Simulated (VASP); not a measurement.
# Ti2Ga (P6_3/mmc) in VASP: notebook

Ti2Ga is run at these levels: r2SCAN; tasks: single point.

All numbers are computed with VASP 6.6.1; they aren't measurements. Logs are shortened: lines on timing, memory, paths and dates and some standing lists are left out, and cuts for length are marked.

## 1. The cell of the first run

The structure is hexagonal, space group P6_3/mmc (No. 194). Conventional cell: a = 4.460 Å, b = 4.460 Å, c = 5.391 Å, α = 90.00°, β = 90.00°, γ = 120.00°. Ti (site symmetry -6m2) has 5 Ga at 2.58 to 2.70 Å and 6 Ti at 2.91 Å within 3.4 Å. Ti (site symmetry -3m) has 8 Ti at 2.70 to 2.91 Å and 6 Ga at 2.91 Å within 3.6 Å. Within 3.4 Å of Ga (site symmetry -6m2) lie 11 Ti at 2.58 to 2.91 Å.

## 2. Single point, r2SCAN (15.48 Å³/atom)

POSCAR

```
Ti2Ga
1.0
    4.4601581944      0.0000000000      0.0000000000
   -2.2300790972      3.8626103013      0.0000000000
    0.0000000000      0.0000000000      5.3909418905
Ti Ga
4 2
Direct
    0.3333333333      0.6666666667      0.7500000000
    0.6666666667      0.3333333333      0.2500000000
    0.0000000000      0.0000000000      0.0000000000
    0.0000000000      0.0000000000      0.5000000000
    0.3333333333      0.6666666667      0.2500000000
    0.6666666667      0.3333333333      0.7500000000
```

INCAR.step1

```
ALGO     = Normal         # electronic algorithm
EDIFF    = 1E-4           # SCF threshold, eV
ENCUT    = 520            # plane-wave cutoff, eV
GGA      = PE             # functional
ISMEAR   = 0              # smearing method
LASPH    = True           # aspherical terms in the spheres
LCHARG   = False          # write CHGCAR
LREAL    = False          # projectors in reciprocal space
LWAVE    = True           # write WAVECAR
NBANDS   = 46             # bands
NELM     = 100            # most SCF steps
PREC     = Accurate       # precision mode
SIGMA    = 0.1            # smearing width, eV
```

INCAR.step2

```
ALGO     = Normal         # electronic algorithm
EDIFF    = 1E-7           # SCF threshold, eV
ENCUT    = 520            # plane-wave cutoff, eV
ISIF     = 2              # what is computed and relaxed
ISMEAR   = 0              # smearing method
ISTART   = 1            
LASPH    = True           # aspherical terms in the spheres
LCHARG   = False          # write CHGCAR
LMIXTAU  = True         
LREAL    = False          # projectors in reciprocal space
LWAVE    = False          # write WAVECAR
METAGGA  = R2SCAN         # meta-GGA
NBANDS   = 46             # bands
NELM     = 100            # most SCF steps
PREC     = Accurate       # precision mode
SIGMA    = 0.1            # smearing width, eV
```

KPOINTS

```
k-points
0
Gamma
  9 9 8
```

Potentials or basis: VASP PAW PBE potentials, release 64 (Ti_sv, Ga_d).

Command:

```console
$ cat potpaw_PBE.64/Ti_sv/POTCAR potpaw_PBE.64/Ga_d/POTCAR > POTCAR
$ cp INCAR.step1 INCAR
$ mpirun -np 1 vasp_std > vasp.out
$ cp INCAR.step2 INCAR
$ mpirun -np 1 vasp_std > vasp.out
```

OUTCAR:

```text
EDIFF = 1E-7
   ENCUT = 520
   ISIF = 2
   ISMEAR = 0
   ISTART = 1
   LASPH = True
   LREAL = False
   METAGGA = R2SCAN
   NELM = 100
   PREC = Accurate

 ion  position               nearest neighbor table
   1  0.333  0.667  0.750-   6 2.58   6 2.58   6 2.58   5 2.70   5 2.70   3 2.91   4 2.91   4 2.91
                             3 2.91   4 2.91   3 2.91
   2  0.667  0.333  0.250-   5 2.58   5 2.58   5 2.58   6 2.70   6 2.70   3 2.91   4 2.91   3 2.91
                             4 2.91   3 2.91   4 2.91
   3  0.000  0.000  0.000-   4 2.70   4 2.70   1 2.91   5 2.91   6 2.91   2 2.91   2 2.91   6 2.91
                             1 2.91   5 2.91   2 2.91   6 2.91   1 2.91   5 2.91
   4  0.000  0.000  0.500-   3 2.70   3 2.70   1 2.91   5 2.91   6 2.91   2 2.91   2 2.91   6 2.91
                             1 2.91   5 2.91   2 2.91   6 2.91   1 2.91   5 2.91
   5  0.333  0.667  0.250-   2 2.58   2 2.58   2 2.58   1 2.70   1 2.70   3 2.91   4 2.91   4 2.91
                             3 2.91   4 2.91   3 2.91
   6  0.667  0.333  0.750-   1 2.58   1 2.58   1 2.58   2 2.70   2 2.70   3 2.91   4 2.91   3 2.91
                             4 2.91   3 2.91   4 2.91

  LATTYP: Found a hexagonal cell.
 ALAT       =     4.4601581944
 C/A-ratio  =     1.2086884939

  Lattice vectors:

 A1 = (   4.4601581944,   0.0000000000,   0.0000000000)
 A2 = (  -2.2300790972,   3.8626103013,   0.0000000000)
 A3 = (   0.0000000000,   0.0000000000,   5.3909418905)

Analysis of symmetry for initial positions (statically):
=====================================================================
 Subroutine PRICEL returns:
 Original cell was already a primitive cell.

 Routine SETGRP: Setting up the symmetry group for a
 hexagonal supercell.

 Subroutine GETGRP returns: Found 24 space group operations
 (whereof 12 operations were pure point group operations)
 out of a pool of 24 trial point group operations.

The static configuration has the point symmetry D_3d.
 The point group associated with its full space group is D_6h.

Analysis of symmetry for dynamics (positions and initial velocities):
=====================================================================
 Subroutine PRICEL returns:
 Original cell was already a primitive cell.

 Routine SETGRP: Setting up the symmetry group for a
 hexagonal supercell.

 Subroutine GETGRP returns: Found 24 space group operations
 (whereof 12 operations were pure point group operations)
 out of a pool of 24 trial point group operations.

The dynamic configuration has the point symmetry D_3d.
 The point group associated with its full space group is D_6h.

 Subroutine INISYM returns: Found 24 space group operations
 (whereof 12 operations are pure point group operations),
 and found     1 'primitive' translations

----------------------------------------------------------------------------------------

                                     Primitive cell

  volume of cell :      92.8744

  direct lattice vectors                    reciprocal lattice vectors
     4.460158194  0.000000000  0.000000000     0.224207294  0.129446142  0.000000000
    -2.230079097  3.862610301  0.000000000     0.000000000  0.258892283  0.000000000
     0.000000000  0.000000000  5.390941890     0.000000000  0.000000000  0.185496342

  length of vectors
     4.460158194  4.460158194  5.390941890     0.258892283  0.258892283  0.185496342

  position of ions in fractional coordinates (direct lattice)
     0.333333333  0.666666667  0.750000000
     0.666666667  0.333333333  0.250000000
     0.000000000  0.000000000  0.000000000
     0.000000000  0.000000000  0.500000000
     0.333333333  0.666666667  0.250000000
     0.666666667  0.333333333  0.750000000

  ion indices of the primitive-cell ions
   primitive index   ion index
                 1           1
                 2           2
                 3           3
                 4           4
                 5           5
                 6           6

----------------------------------------------------------------------------------------

 KPOINTS: k-points

Automatic generation of k-mesh.
 Grid dimensions read from file:
 generate k-points for:    9    9    8

 Generating k-lattice:

  Cartesian coordinates                     Fractional coordinates (reciprocal lattice)
     0.024911922  0.014382905  0.000000000     0.111111111 -0.000000000  0.000000000
     0.000000000  0.028765809  0.000000000     0.000000000  0.111111111  0.000000000
     0.000000000  0.000000000  0.023187043     0.000000000  0.000000000  0.125000000

  Length of vectors
     0.028765809  0.028765809  0.023187043

  Shift w.r.t. Gamma in fractional coordinates (k-lattice)
     0.000000000  0.000000000  0.000000000

 Subroutine IBZKPT returns following result:
 ===========================================

 Found     60 irreducible k-points:

 Following reciprocal coordinates:
            Coordinates               Weight
  0.000000  0.000000  0.000000      1.000000
  0.111111  0.000000  0.000000      6.000000
  0.222222 -0.000000  0.000000      6.000000
  0.333333 -0.000000  0.000000      6.000000
  0.444444 -0.000000  0.000000      6.000000
  0.111111  0.111111  0.000000      6.000000
[... 16 lines left out ...]
  0.333333  0.222222  0.125000     24.000000
  0.333333  0.333333  0.125000      4.000000
 [... further k-points ...]
   k-points           NKPTS =     60   k-points in BZ     NKDIM =     60   number of bands    NBANDS=     46
   number of dos      NEDOS =    301   number of ions     NIONS =      6
   total plane-waves  NPLWV =  51840
   dimension x,y,z NGX =    36 NGY =   36 NGZ =   40
   dimension x,y,z NGXF=    72 NGYF=   72 NGZF=   80
   ions per type =               4   2
   NGX,Y,Z   is equivalent  to a cutoff of  13.42, 13.42, 12.34 a.u.
   NGXF,Y,Z  is equivalent  to a cutoff of  26.84, 26.84, 24.67 a.u.
 SYSTEM =  unknown system
   PREC   = accura    normal or accurate (medium, high low for compatibility)
   ISTART =      1    job   : 0-new  1-cont  2-samecut
   ICHARG =      0    charge: 1-file 2-atom 10-const
   ISPIN  =      1    spin polarized calculation?
   LNONCOLLINEAR =      F non collinear calculations
   LSORBIT =      F    spin-orbit coupling
   LASPH  =      T    aspherical Exc in radial PAW
   ENCUT  =  520.0 eV  38.22 Ry    6.18 a.u.   8.29  8.29 10.02*2*pi/ulx,y,z
   NELM   =    100;   NELMIN=  2; NELMDL=  0     # of ELM steps
   EDIFF  = 0.1E-06   stopping-criterion for ELM
   LREAL  =      F    real-space projection
   EDIFFG = 0.1E-05   stopping-criterion for IOM
   NSW    =      0    number of steps for IOM
   IBRION =     -1    ionic relax: 0-MD 1-quasi-New 2-CG
   NFREE  =      0    steps in history (QN), initial steepest desc. (CG)
   ISIF   =      2    stress and relaxation
   ISYM   =      2    0-nonsym 1-usesym 2-fastsym
   POTIM  = 0.5000    time-step for ionic-motion
   TEBEG  =    0.0;   TEEND  =   0.0 temperature during run
   PSTRESS=    0.0 pullay stress
   NELECT =      74.0000    total number of electrons
   NUPDOWN=      -1.0000    fix difference up-down
   EMIN   =  10.00;   EMAX   =-10.00  energy-range for DOS
   EFERMI =   0.00;   METHOD = LEGACY
   ISMEAR =     0;   SIGMA  =   0.10  broadening in eV -4-tet -1-fermi 0-gaus
   EFERMI_NEDOS =   21; number of points for ismear=-14 and -15
   IALGO  =     38    algorithm
   IMIX   =      4    mixing-type and parameters
     AMIX     =   0.40;   BMIX     =  1.00
     AMIX_MAG =   1.60;   BMIX_MAG =  1.00
  volume/ion in A,a.u.               =      15.48       104.46
  Fermi-wavevector in a.u.,A,eV,Ry     =   1.517703  2.868043 31.339966  2.303422
  Thomas-Fermi vector in A             =   2.626923
   LORBIT       =      0    0 simple, 1 ext, 2 COOP (PROOUT), +10 PAW based schemes
   METAGGA = R2SCAN    functional components
   LHFCALC =     F    Hartree Fock is set to
   AEXX    =    0.0000 exact exchange contribution
   IVDW    =     0    specifies the selected vdW correction
   LEPSILON=     F    determine dielectric tensor
   LRPA    =     F    only Hartree local field effects (RPA)
 non-spin polarized calculation
 Gauss-broadening in eV      SIGMA  =   0.10
  energy-cutoff  :      520.00
  volume of cell :       92.87
 maximum number of plane-waves:      2524
 NGX is ok and might be reduce to    36
   NGX = 17   NGY = 17   NGZ = 21

 number of electron      74.0000035 magnetization

 Free energy of the ion-electron system (eV)
  ---------------------------------------------------
  ext. energy  EPLUGINS =         0.00000000
  ---------------------------------------------------
  free energy    TOTEN  =       -77.42227838 eV

  energy without entropy =      -77.39367283  energy(sigma->0) =      -77.40797560

 E-fermi :   8.5566     XC(G=0): -13.1268

 val. band max:        8.5503064736   @ k =   0.3333   0.3333   0.2500
 cond. band min:       8.5568086492   @ k =   0.3333   0.3333   0.1250
 fundamental gap:      0.0065021756
 Fermi energy:         8.5566078412

 k-point     1 :       0.0000    0.0000    0.0000
  band No.  band energies     occupation
      1     -50.3955      2.00000
      2     -50.3593      2.00000
      3     -50.2241      2.00000
      4     -50.1556      2.00000
      5     -25.8386      2.00000
      6     -25.7178      2.00000
[... 38 lines left out ...]
     45      11.4766      0.00000
     46      11.4766      0.00000

 k-point     2 :       0.1111    0.0000    0.0000
  band No.  band energies     occupation
      1     -50.3927      2.00000
      2     -50.3594      2.00000
      3     -50.2267      2.00000
      4     -50.1556      2.00000
      5     -25.8530      2.00000
      6     -25.7262      2.00000
[... 38 lines left out ...]
     45      11.4754      0.00000
     46      11.5776      0.00000

 k-point     3 :       0.2222   -0.0000    0.0000
  band No.  band energies     occupation
      1     -50.3852      2.00000
      2     -50.3598      2.00000
      3     -50.2338      2.00000
      4     -50.1555      2.00000
      5     -25.8844      2.00000
      6     -25.7448      2.00000
[... 1018 lines left out ...]
     45      10.8295      0.00000
     46      11.1596      0.00000

 k-point    24 :       0.3333    0.3333    0.1250
  band No.  band energies     occupation
      1     -50.3620      2.00000
      2     -50.3620      2.00000
      3     -50.2509      2.00000
      4     -50.1592      2.00000
      5     -25.9100      2.00000
      6     -25.7470      2.00000
[... 38 lines left out ...]
     45      10.7730      0.00000
     46      11.0888      0.00000

 [... further k-points ...]

------------------------ aborting loop because EDIFF is reached ----------------------------------------

  FORCE on cell =-STRESS in cart. coord.  units (eV):
  Direction    XX          YY          ZZ          XY          YZ          ZX
  --------------------------------------------------------------------------------------
  -------------------------------------------------------------------------------------
  Total        2.6744981      2.6744981      2.6729134      0.0000000     -0.0000000      0.0000000
  in kB       46.1378199     46.1378199     46.1104822      0.0000000     -0.0000000      0.0000000
  external PRESSURE =      46.1287074 kB  Pullay stress =       0.0000000 kB

 VOLUME and BASIS-vectors are now :
 -----------------------------------------------------------------------------
  energy-cutoff  :      520.00
  volume of cell :       92.87
      direct lattice vectors                 reciprocal lattice vectors
     4.460158194  0.000000000  0.000000000     0.224207294  0.129446142  0.000000000
    -2.230079097  3.862610301  0.000000000     0.000000000  0.258892283  0.000000000
     0.000000000  0.000000000  5.390941890     0.000000000  0.000000000  0.185496342

 POSITION                                       TOTAL-FORCE (eV/Angst)
 -----------------------------------------------------------------------------------
     -0.00000      2.57507      4.04321        -0.000000      0.000000      0.000000
      2.23008      1.28754      1.34774         0.000000     -0.000000      0.000000
      0.00000      0.00000      0.00000         0.000000     -0.000000     -0.000000
      0.00000      0.00000      2.69547         0.000000     -0.000000     -0.000000
     -0.00000      2.57507      1.34774        -0.000000      0.000000     -0.000000
      2.23008      1.28754      4.04321         0.000000     -0.000000     -0.000000
 -----------------------------------------------------------------------------------
    total drift:                               -0.000000      0.000000     -0.000000

  FREE ENERGIE OF THE ION-ELECTRON SYSTEM (eV)
  ---------------------------------------------------
  free  energy   TOTEN  =       -77.4222783777 eV

  energy  without entropy=      -77.3936728253  energy(sigma->0) =      -77.40797560
```

Wall time 8.7 min (1 thread of Intel Xeon 6975P-C (Granite Rapids), shared host); peak memory 0.36 GiB.

What came out:

```
Free energy            : -77.4223 eV
Pressure               : 4.6 GPa
Band gap on the k mesh : zero (bands 37 and 38 overlap by 1.03 eV)
```

Levels at points of the mesh, in eV from the Fermi level:
```
           k point  band 34  band 35  band 36  band 37  band 38  band 39  band 40  band 41
(0.00, 0.00, 0.00)    -1.23    -0.92    -0.92    -0.71    -0.71     1.68     1.68     2.00
(0.00, 0.00, 0.50)    -1.72    -0.46    -0.46    -0.46    -0.46     1.50     1.50     2.60
```

Caveat: the cell stands under pressure; the PAW data sets were made with another functional, which shifts forces and pressure a little.

(Part 1 of 2 ends here.)
